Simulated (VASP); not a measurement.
A run of VASP 6.6.1 is set up as follows.

Contents of INCAR:

```
PREC = Accurate
ENCUT = 520
EDIFF = 1E-6
ISMEAR = 0
SIGMA = 0.1
LREAL = F
LASPH = T
NELM = 150
ALGO = Fast
ISIF = 2
LWAVE = F
LCHARG = F
ISPIN = 2
MAGMOM = 0 0 0 2
LORBIT = 11
LMAXMIX = 4
GGA = PE
NBANDS = 29
```

KPOINTS

```
Automatic mesh
0
Gamma
  6 6 6
```

File POSCAR:

```
Na3V
1.0
   -2.5860357159      2.5860357159      4.1699955831
    2.5860357159     -2.5860357159      4.1699955831
    2.5860357159      2.5860357159     -4.1699955831
Na V
3 1
Direct
    0.7500000000      0.2500000000      0.5000000000
    0.2500000000      0.7500000000      0.5000000000
    0.5000000000      0.5000000000      0.0000000000
    0.0000000000      0.0000000000      0.0000000000
```

Potentials or basis: VASP PAW PBE potentials, release 64 (Na_pv, V_sv).

Run with:

```console
$ cat potpaw_PBE.64/Na_pv/POTCAR potpaw_PBE.64/V_sv/POTCAR > POTCAR
$ mpirun -np 1 vasp_std > vasp.out
```

(1) What does it give for the band gap on the k mesh?

(2) Predict the net moment.

(3) Predict the pressure.

(4) Predict the site moments.

Answers

(1) none (metal or under the smearing width).

(2) 4.45 μB per cell.

(3) 0.9 GPa.

(4) Na +0.02, +0.00; V +3.16 μB.

Run time: the PBE single point behind this (4 atoms in its input) needed 4.2 min of wall time on one MPI rank of Intel Xeon Platinum 8488C (Sapphire Rapids). The host was shared, so the time is rough.
